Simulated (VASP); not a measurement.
# CuAu: phonons from a supercell, part 3 of 4

Aim: the phonon dispersion and thermal properties of CuAu. The start is a cell from a database of measured crystal structures.

VASP 6.6.1; LDA; plane waves and PAW (Au, Cu).

So far. Step 3 (Relax the host again, on a new basis): The start already met the threshold, so nothing moved. Step 4 (Tight relaxation): The run ended after 29 ionic steps, 0.000 eV below its first step, once forces and stress met EDIFFG = -0.002.

The database entry behind the starting cell is an old determination (1936), so it need not match the best structure at ambient conditions.

## (5) Force constants in the supercell

System of this step: CuAu. The cell holds 54 atoms: 27 Au and 27 Cu. Cell: a = 8.428 Å, b = 8.428 Å, c = 10.489 Å, α = 90.0°, β = 90.0°, γ = 90.0°. It derives from CuAu.

Each independent atom is moved by 0.015 Å both ways; the forces give the force constants out to half the supercell.

The input, INCAR:

```
SYSTEM = CuAu
PREC = Accurate
ENCUT = 360
EDIFF = 1E-07
NELM = 120
ISMEAR = 1
SIGMA = 0.2
LREAL = Auto
ALGO = Fast
GGA = CA
NBANDS = 344
LASPH = .TRUE.
LWAVE = .FALSE.
LCHARG = .FALSE.
KPAR = 4
IBRION = 6
NSW = 1
NFREE = 2
POTIM = 0.015
ISIF = 0
ADDGRID = .TRUE.
```

The input, POSCAR:

```
CuAu
1.0
    8.4281833374      0.0000000000      0.0000000000
    0.0000000000      8.4281833374      0.0000000000
    0.0000000000      0.0000000000     10.4888800350
Au Cu
27 27
Direct
    0.0000000000      0.0000000000      0.0000000000
    0.0000000000      0.0000000000      0.3333333333
    0.0000000000      0.0000000000      0.6666666667
    0.0000000000      0.3333333333      0.0000000000
    0.0000000000      0.3333333333      0.3333333333
    0.0000000000      0.3333333333      0.6666666667
    0.0000000000      0.6666666667      0.0000000000
    0.0000000000      0.6666666667      0.3333333333
    0.0000000000      0.6666666667      0.6666666667
    0.3333333333      0.0000000000      0.0000000000
    0.3333333333      0.0000000000      0.3333333333
    0.3333333333      0.0000000000      0.6666666667
    0.3333333333      0.3333333333      0.0000000000
    0.3333333333      0.3333333333      0.3333333333
    0.3333333333      0.3333333333      0.6666666667
    0.3333333333      0.6666666667      0.0000000000
    0.3333333333      0.6666666667      0.3333333333
    0.3333333333      0.6666666667      0.6666666667
    0.6666666667      0.0000000000      0.0000000000
    0.6666666667      0.0000000000      0.3333333333
    0.6666666667      0.0000000000      0.6666666667
    0.6666666667      0.3333333333      0.0000000000
    0.6666666667      0.3333333333      0.3333333333
    0.6666666667      0.3333333333      0.6666666667
    0.6666666667      0.6666666667      0.0000000000
    0.6666666667      0.6666666667      0.3333333333
    0.6666666667      0.6666666667      0.6666666667
    0.1666666667      0.1666666667      0.1666666667
    0.1666666667      0.1666666667      0.5000000000
    0.1666666667      0.1666666667      0.8333333333
    0.1666666667      0.5000000000      0.1666666667
    0.1666666667      0.5000000000      0.5000000000
    0.1666666667      0.5000000000      0.8333333333
    0.1666666667      0.8333333333      0.1666666667
    0.1666666667      0.8333333333      0.5000000000
    0.1666666667      0.8333333333      0.8333333333
    0.5000000000      0.1666666667      0.1666666667
    0.5000000000      0.1666666667      0.5000000000
    0.5000000000      0.1666666667      0.8333333333
    0.5000000000      0.5000000000      0.1666666667
    0.5000000000      0.5000000000      0.5000000000
    0.5000000000      0.5000000000      0.8333333333
    0.5000000000      0.8333333333      0.1666666667
    0.5000000000      0.8333333333      0.5000000000
    0.5000000000      0.8333333333      0.8333333333
    0.8333333333      0.1666666667      0.1666666667
    0.8333333333      0.1666666667      0.5000000000
    0.8333333333      0.1666666667      0.8333333333
    0.8333333333      0.5000000000      0.1666666667
    0.8333333333      0.5000000000      0.5000000000
    0.8333333333      0.5000000000      0.8333333333
    0.8333333333      0.8333333333      0.1666666667
    0.8333333333      0.8333333333      0.5000000000
    0.8333333333      0.8333333333      0.8333333333
```

The input, KPOINTS:

```
Automatic mesh
0
Gamma
4 4 3
0 0 0
```

The projector-augmented-wave data sets are Au and Cu (LDA family, release 64).

On the command line:

```sh
> mpirun -np 4 vasp_std
```

What it wrote:

```text
[banner, memory and clock lines left out]
running    4 mpi-ranks, on    1 nodes
 distrk:  each k-point on    1 cores,    4 groups
 distr:  one band on    1 cores,    1 groups

 POSCAR found type information on POSCAR AuCu
 POSCAR found :  2 types and      54 ions
 LDA part: xc-table for (Slater(with rela. corr.)+CA(PZ))
 , standard interpolation
 POSCAR, INCAR and KPOINTS ok, starting setup
 FFT: planning ... GRIDC
 FFT: planning ... GRID_SOFT
 FFT: planning ... GRID
 WAVECAR not read
 entering main loop
       N       E                     dE             d eps       ncg     rms          rms(c)
DAV:   1     0.711420428678E+04    0.71142E+04   -0.18556E+05  8264   0.197E+03
DAV:   2     0.136257118749E+04   -0.57516E+04   -0.54875E+04  8256   0.568E+02
DAV:   3    -0.838795813618E+02   -0.14465E+04   -0.13109E+04  8272   0.268E+02
DAV:   4    -0.272495856717E+03   -0.18862E+03   -0.17036E+03 12776   0.111E+02
DAV:   5    -0.281033796285E+03   -0.85379E+01   -0.84454E+01 12680   0.289E+01    0.685E+01
RMM:   6    -0.260897865408E+03    0.20136E+02   -0.22235E+02  8301   0.649E+01    0.326E+01
RMM:   7    -0.255823414836E+03    0.50745E+01   -0.14256E+02  8954   0.441E+01    0.336E+01
RMM:   8    -0.250555076295E+03    0.52683E+01   -0.17071E+01  8473   0.162E+01    0.119E+01
RMM:   9    -0.250713073617E+03   -0.15800E+00   -0.63353E+00  8517   0.106E+01    0.586E+00
RMM:  10    -0.250227447284E+03    0.48563E+00   -0.44452E+00  8496   0.793E+00    0.160E+00
RMM:  11    -0.250332127014E+03   -0.10468E+00   -0.12896E+00  9825   0.213E+00    0.157E+00
RMM:  12    -0.250339402633E+03   -0.72756E-02   -0.10052E-01 10282   0.562E-01    0.150E+00
RMM:  13    -0.250379294731E+03   -0.39892E-01   -0.38185E-02  9141   0.661E-01    0.205E+00
RMM:  14    -0.250313786039E+03    0.65509E-01   -0.35223E-01 11193   0.211E+00    0.591E-01
RMM:  15    -0.250311207300E+03    0.25787E-02   -0.79239E-03  8261   0.283E-01    0.321E-01
RMM:  16    -0.250312122690E+03   -0.91539E-03   -0.28547E-03  8388   0.193E-01    0.401E-01
RMM:  17    -0.250311378549E+03    0.74414E-03   -0.13066E-03  8600   0.140E-01    0.219E-01
RMM:  18    -0.250310986535E+03    0.39201E-03   -0.12914E-03  9169   0.968E-02    0.102E-01
RMM:  19    -0.250310982144E+03    0.43903E-05   -0.39159E-04  9421   0.388E-02    0.891E-02
RMM:  20    -0.250310995037E+03   -0.12892E-04   -0.42851E-05 10249   0.181E-02    0.880E-02
RMM:  21    -0.250310988620E+03    0.64167E-05   -0.15086E-05  9685   0.862E-03    0.786E-02
RMM:  22    -0.250310973731E+03    0.14889E-04   -0.32737E-05  9025   0.200E-02    0.323E-02
RMM:  23    -0.250310970420E+03    0.33107E-05   -0.68273E-06  8798   0.789E-03    0.186E-02
RMM:  24    -0.250310969134E+03    0.12855E-05   -0.38523E-06  9195   0.356E-03    0.143E-02
RMM:  25    -0.250310968765E+03    0.36961E-06   -0.90689E-07  7866   0.299E-03    0.133E-02
RMM:  26    -0.250310967254E+03    0.15107E-05   -0.50759E-06 10690   0.594E-03    0.610E-03
RMM:  27    -0.250310967266E+03   -0.11787E-07   -0.24429E-07  5299   0.127E-03
   1 F= -.25031097E+03 E0= -.25029062E+03  d E =-.610344E-01
 Found     4 degrees of freedom:
 Finite differences POTIM= 0.01500 DOF=   4
 bond charge predicted
       N       E                     dE             d eps       ncg     rms          rms(c)
DAV:   1    -0.250306500953E+03    0.44663E-02   -0.14053E+00 12704   0.149E+00    0.106E-01
RMM:   2    -0.250308573158E+03   -0.20722E-02   -0.21060E-02 12556   0.639E-01    0.716E-02
RMM:   3    -0.250309824574E+03   -0.12514E-02   -0.11953E-02 16136   0.237E-01    0.697E-02
RMM:   4    -0.250309862824E+03   -0.38249E-04   -0.12261E-03 16378   0.672E-02    0.455E-02
RMM:   5    -0.250309832653E+03    0.30171E-04   -0.12074E-04 15368   0.258E-02    0.279E-02
RMM:   6    -0.250309823678E+03    0.89747E-05   -0.10124E-04 14638   0.271E-02    0.178E-02
RMM:   7    -0.250309824357E+03   -0.67816E-06   -0.28101E-05 14609   0.160E-02    0.122E-02
RMM:   8    -0.250309820751E+03    0.36060E-05   -0.11844E-05 15206   0.699E-03    0.395E-03
RMM:   9    -0.250309821532E+03   -0.78193E-06   -0.12248E-05 15277   0.593E-03    0.657E-03
RMM:  10    -0.250309820686E+03    0.84694E-06   -0.15550E-06 10806   0.278E-03    0.220E-03
RMM:  11    -0.250309820686E+03   -0.91677E-09   -0.18502E-06 11194   0.233E-03    0.132E-03
RMM:  12    -0.250309820645E+03    0.41051E-07   -0.21889E-07  7795   0.183E-03
   2 F= -.25030982E+03 E0= -.25028948E+03  d E =-.610273E-01
[...]
3 F= -.25030982E+03 E0= -.25028948E+03  d E =-.610272E-01
[...]
4 F= -.25031020E+03 E0= -.25028986E+03  d E =-.610229E-01
[...]
5 F= -.25031020E+03 E0= -.25028986E+03  d E =-.610230E-01
[...]
6 F= -.25031037E+03 E0= -.25029003E+03  d E =-.610317E-01
[...]
7 F= -.25031037E+03 E0= -.25029003E+03  d E =-.610317E-01
[...]
8 F= -.25031007E+03 E0= -.25028973E+03  d E =-.610296E-01
 Finite differences progress:
  Degree of freedom:   4/  4
  Displacement:        1/  2
  Total:               7/  8
 bond charge predicted
       N       E                     dE             d eps       ncg     rms          rms(c)
DAV:   1    -0.250304107314E+03    0.59654E-02   -0.51891E+00  8392   0.368E+00    0.216E-01
RMM:   2    -0.250308563692E+03   -0.44564E-02   -0.48286E-02  8594   0.745E-01    0.228E-01
RMM:   3    -0.250310227169E+03   -0.16635E-02   -0.24793E-02 10584   0.358E-01    0.113E-01
RMM:   4    -0.250310203676E+03    0.23493E-04   -0.17294E-03 10284   0.794E-02    0.841E-02
RMM:   5    -0.250310112811E+03    0.90865E-04   -0.46049E-04  8846   0.727E-02    0.592E-02
RMM:   6    -0.250310070097E+03    0.42714E-04   -0.25803E-04  9329   0.553E-02    0.117E-02
RMM:   7    -0.250310073352E+03   -0.32546E-05   -0.70283E-05 10948   0.165E-02    0.770E-03
RMM:   8    -0.250310072079E+03    0.12725E-05   -0.44081E-06  8769   0.585E-03    0.451E-03
RMM:   9    -0.250310071804E+03    0.27566E-06   -0.42975E-06  9299   0.480E-03    0.285E-03
RMM:  10    -0.250310071783E+03    0.20817E-07   -0.74291E-07  6610   0.231E-03
   9 F= -.25031007E+03 E0= -.25028973E+03  d E =-.610301E-01
 Finite differences progress:
  Degree of freedom:   4/  4
  Displacement:        2/  2
  Total:               8/  8
```

The job ended after 1.6 h (4 MPI ranks of Intel Xeon 6975P-C (Granite Rapids), shared host; peak memory 12 GiB).

[end of part 3 of 4]

[Lines on the potential files, build, host, timing and source positions are cut from VASP's logs without a mark.]

[Logs are printed without paths, hosts, clocks, repeated set-up lines and the standing remarks that a program may print on its own settings, such as how far it seeks lower states.]

[Hosts, paths, dates, database ids (printed as entryN), source tags and the programs' standing remarks are cut or masked in the printed files.]

[Runs that stopped without an error message from VASP are left out.]
